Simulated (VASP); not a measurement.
Wanted: the native input for a VASP 6.6.1 run.

```
Task                   : single point
Functional             : PBEsol
Potentials or basis    : VASP PAW PBE potentials, release 64 (Hf_pv, Mo_sv)
Cutoff                 : 520 eV
k mesh                 : 5 × 5 × 5
Occupations            : methfessel-paxton, width 0.1 eV
Spin                   : no spin polarisation
Dipole correction      : no
Further INCAR settings : ALGO = Normal; EDIFF = 1e-06; NBANDS = 47
```

The structure of HfMo2 lies in POSCAR:

```
HfMo2
1.0
    0.0000000000      3.7264464443      3.7264464443
    3.7264464443      0.0000000000      3.7264464443
    3.7264464443      3.7264464443      0.0000000000
Hf Mo
2 4
Direct
    0.0000000000      0.0000000000      0.0000000000
    0.2500000000      0.2500000000      0.2500000000
    0.6250000000      0.6250000000      0.6250000000
    0.1250000000      0.6250000000      0.6250000000
    0.6250000000      0.6250000000      0.1250000000
    0.6250000000      0.1250000000      0.6250000000
```

These files were run (other wordings do the same):

INCAR

```
SYSTEM = HfMo2
ALGO = Normal ; EDIFF = 1E-6
ENCUT = 520 ; GGA = PS
ISIF = 2 ; ISMEAR = 1
LASPH = .True. ; LCHARG = .False.
LREAL = .False. ; LWAVE = .False.
NBANDS = 47 ; NELM = 80
PREC = Accurate ; SIGMA = 0.1
```

KPOINTS

```
k-points
0
Gamma
  5 5 5
  0 0 0
```

Potentials or basis: VASP PAW PBE potentials, release 64 (Hf_pv, Mo_sv).

Command:

```console
$ cat potpaw_PBE.64/Hf_pv/POTCAR potpaw_PBE.64/Mo_sv/POTCAR > POTCAR
$ mpirun -np 1 vasp_std > vasp.out
```

Results of the run:

| Quantity | Value |
| --- | --- |
| Pressure | 3.5 GPa |
| Band gap on the k mesh | zero (band 38 reaches 10.18 eV, above the bottom of band 39 at 8.85 eV) |

Caveat: the PAW data sets were made with another functional, which shifts forces and pressure a little; spin-orbit coupling is left out, which moves the levels of the heavy elements.

Run time: 42 s on 1 thread of Intel(R) Xeon(R) Platinum 8488C (Sapphire Rapids), with other jobs on the host, peak memory 0.25 GiB.
